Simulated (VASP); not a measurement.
# TaRu (Cm) in VASP: notebook, part 2 of 2

VASP 6.6.1.

## Step 4: Electric field gradients, PBEsol (shortest bond scaled by 0.64)

Contents of INCAR:

```
SYSTEM = TaRu
ALGO = Normal
EDIFF = 1E-8
ENCUT = 520
GGA = PS
ISIF = 2
ISMEAR = -1
LASPH = .True.
LCHARG = .False.
LEFG = .True.
LREAL = .False.
LWAVE = .False.
NBANDS = 20
NELM = 80
PREC = Accurate
SIGMA = 0.05
```

Contents of KPOINTS:

```
k-points
0
Gamma
  10 10 9
  0 0 0
```

Contents of POSCAR:

```
TaRu
1.0
    3.0530000000      0.0000000000      0.0000000000
    0.0000000000      3.0530000000      0.0000000000
    0.0000000000      0.0000000000      3.3890000000
Ta Ru
1 1
Direct
    0.4100000000      0.4100000000      0.4100000000
    0.0900000000      0.0900000000      0.0900000000
```

Potentials or basis: VASP PAW PBE potentials, release 64 (Ta_pv, Ru_pv).

On the command line:

```bash
$ cat potpaw_PBE.64/Ta_pv/POTCAR potpaw_PBE.64/Ru_pv/POTCAR > POTCAR
$ mpirun -np 1 vasp_std > vasp.out
```

OUTCAR:

```text
SYSTEM = TaRu
   EDIFF = 1E-8
   ENCUT = 520
   GGA = PS
   ISIF = 2
   ISMEAR = -1
   LASPH = .True.
   LREAL = .False.
   NELM = 80
   PREC = Accurate

 ion  position               nearest neighbor table
   1  0.410  0.410  0.410-   2 1.76   2 2.54   2 2.54   2 2.69   2 3.13   2 3.25   2 3.25
   2  0.090  0.090  0.090-   1 1.76   1 2.54   1 2.54   1 2.69   1 3.13   1 3.25   1 3.25

  LATTYP: Found a simple tetragonal cell.
 ALAT       =     3.0530000000
 C/A-ratio  =     1.1100556829

  Lattice vectors:

 A1 = (   3.0530000000,   0.0000000000,   0.0000000000)
 A2 = (   0.0000000000,   3.0530000000,   0.0000000000)
 A3 = (   0.0000000000,   0.0000000000,   3.3890000000)

Analysis of symmetry for initial positions (statically):
=====================================================================
 Subroutine PRICEL returns:
 Original cell was already a primitive cell.

[... 742 lines left out ...]
  volume of cell :       31.59
      direct lattice vectors                 reciprocal lattice vectors
     3.053000000  0.000000000  0.000000000     0.327546675  0.000000000  0.000000000
     0.000000000  3.053000000  0.000000000     0.000000000  0.327546675  0.000000000
     0.000000000  0.000000000  3.389000000     0.000000000  0.000000000  0.295072293

 POSITION                                       TOTAL-FORCE (eV/Angst)
 -----------------------------------------------------------------------------------
      1.25173      1.25173      1.38949        17.914341     17.914341     20.707970
      0.27477      0.27477      0.30501       -17.914341    -17.914341    -20.707970
 -----------------------------------------------------------------------------------
    total drift:                               -0.000255     -0.000255     -0.000006

  FREE ENERGIE OF THE ION-ELECTRON SYSTEM (eV)
  ---------------------------------------------------
  free  energy   TOTEN  =       -15.5079512857 eV

  energy  without entropy=      -15.4968345783  energy(sigma->0) =      -15.50239293

 Electric field gradients (V/A^2)
---------------------------------------------------------------------
 ion       V_xx      V_yy      V_zz      V_xy      V_xz      V_yz
---------------------------------------------------------------------
   1      -9.431    -9.431    18.862    91.755   127.756   127.756
   2     -14.295   -14.295    28.590    72.074   109.277   109.277
---------------------------------------------------------------------

 Electric field gradients after diagonalization (V/A^2)
 (convention: |V_zz| > |V_xx| > |V_yy|)
----------------------------------------------------------------------
 ion       V_xx      V_yy      V_zz     asymmetry (V_yy - V_xx)/ V_zz
----------------------------------------------------------------------
   1    -132.847  -101.186   234.033       0.135
   2    -112.044   -86.369   198.413       0.129
----------------------------------------------------------------------

           NMR quadrupolar parameters

 Cq : quadrupolar parameter    Cq=e*Q*V_zz/h
 eta: asymmetry parameters     (V_yy - V_xx)/ V_zz
 Q  : nuclear electric quadrupole moment in mb (millibarn)
----------------------------------------------------------------------
 ion       Cq(MHz)       eta       Q (mb)
----------------------------------------------------------------------
   1       0.566       0.135       1.000
   2       0.480       0.129       1.000
----------------------------------------------------------------------
```

OSZICAR:

```text
N       E                     dE             d eps       ncg     rms          rms(c)
DAV:   1     0.235454550603E+03    0.23545E+03   -0.14070E+04 10040   0.131E+03
DAV:   2    -0.102472954980E+02   -0.24570E+03   -0.24015E+03 10684   0.405E+02
DAV:   3    -0.160476914532E+02   -0.58004E+01   -0.57580E+01 11444   0.645E+01
DAV:   4    -0.160967631552E+02   -0.49072E-01   -0.48986E-01 12532   0.576E+00
DAV:   5    -0.160975464339E+02   -0.78328E-03   -0.78206E-03 11456   0.651E-01    0.379E+01
DAV:   6    -0.156610854211E+02    0.43646E+00   -0.70657E-01 11352   0.777E+00    0.219E+01
DAV:   7    -0.156421258453E+02    0.18960E-01   -0.15263E+00 11764   0.115E+01    0.350E+00
DAV:   8    -0.155098090231E+02    0.13232E+00   -0.63734E-01 11664   0.725E+00    0.579E-01
DAV:   9    -0.155079290812E+02    0.18799E-02   -0.19397E-02 11768   0.152E+00    0.213E-01
DAV:  10    -0.155079550700E+02   -0.25989E-04   -0.13037E-03 11648   0.335E-01    0.622E-02
DAV:  11    -0.155079515499E+02    0.35201E-05   -0.95237E-05 12272   0.931E-02    0.168E-02
DAV:  12    -0.155079515685E+02   -0.18631E-07   -0.45815E-06 12312   0.195E-02    0.476E-03
DAV:  13    -0.155079513600E+02    0.20852E-06   -0.30246E-07 12160   0.652E-03    0.179E-03
DAV:  14    -0.155079512867E+02    0.73329E-07   -0.29406E-08 11124   0.172E-03    0.309E-04
DAV:  15    -0.155079512857E+02    0.99271E-09   -0.20513E-09  7228   0.491E-04
   1 F= -.15507951E+02 E0= -.15502393E+02  d E =-.111167E-01
```

Wall time 4.3 min (1 thread of AMD EPYC 7R13, shared host); peak memory 0.24 GiB.

What came out:

| Property | Result |
| --- | --- |
| Free energy | -15.5080 eV |
| Pressure | 120.7 GPa |
| Largest force | 32.721 eV/Å |
| Band gap on the k mesh | zero (an odd number of electrons rules out a gap without spin polarisation) |
| Largest electric field gradient by atom | Ta +234.0; Ru +198.4 V/Å² |

Forces on the atoms (eV/Å):
```
Ta   17.914  17.914  20.708
Ru  -17.914 -17.914 -20.708
```

Stress tensor (GPa, compression positive):
```
119.37  75.50  88.34
 75.50 119.37  88.34
 88.34  88.34 123.26
```

Electric field gradients, principal values (V/Å²):
```tsv
atom	least	middle	greatest (by size)
1 Ta	-101.186	-132.847	234.033
2 Ru	-86.369	-112.044	198.413
```

Caveat: the cell differs from its parent crystal (shortest bond scaled by 0.64); atoms lie so close that the PAW spheres overlap strongly, which falsifies energies and pressures; the cell stands under pressure; without QUAD_EFG the Cq values of the log hold for a quadrupole moment of 1 mb, not for the nuclei; the PAW data sets were made with another functional, which shifts forces and pressure a little; spin-orbit coupling is left out, which moves the levels of the heavy elements.

## Step 5: Overview

| cell | gap on the mesh (eV) | pressure (GPa) | largest force (eV/Å) |
| --- | --- | --- | --- |
| as given, shortest bond scaled by 0.76 | none | 38.2 | 8.91 |
| as given, shortest bond scaled by 0.7 | none | 69.1 | 16.46 |
| as given, shortest bond scaled by 0.64 | none | 120.7 | 32.72 |

Alike in all rows: task electric field gradients; level PBEsol; potentials or basis VASP PAW PBE potentials, release 64 (Ta_pv, Ru_pv); no spin polarisation; k mesh 10 × 10 × 9; cutoff (eV) 520; smearing fermi-dirac 0.05 eV.

Caveats: the PAW data sets were made with another functional, which shifts forces and pressure a little; spin-orbit coupling is left out, which moves the levels of the heavy elements; atoms lie so close that the PAW spheres overlap strongly, which falsifies energies and pressures (at least some runs); the cell stands under pressure (at least some runs); the stress differs along the axes, from 35 to 44 GPa (at least some runs).

Absolute energies hang on the potentials; compare differences alone.
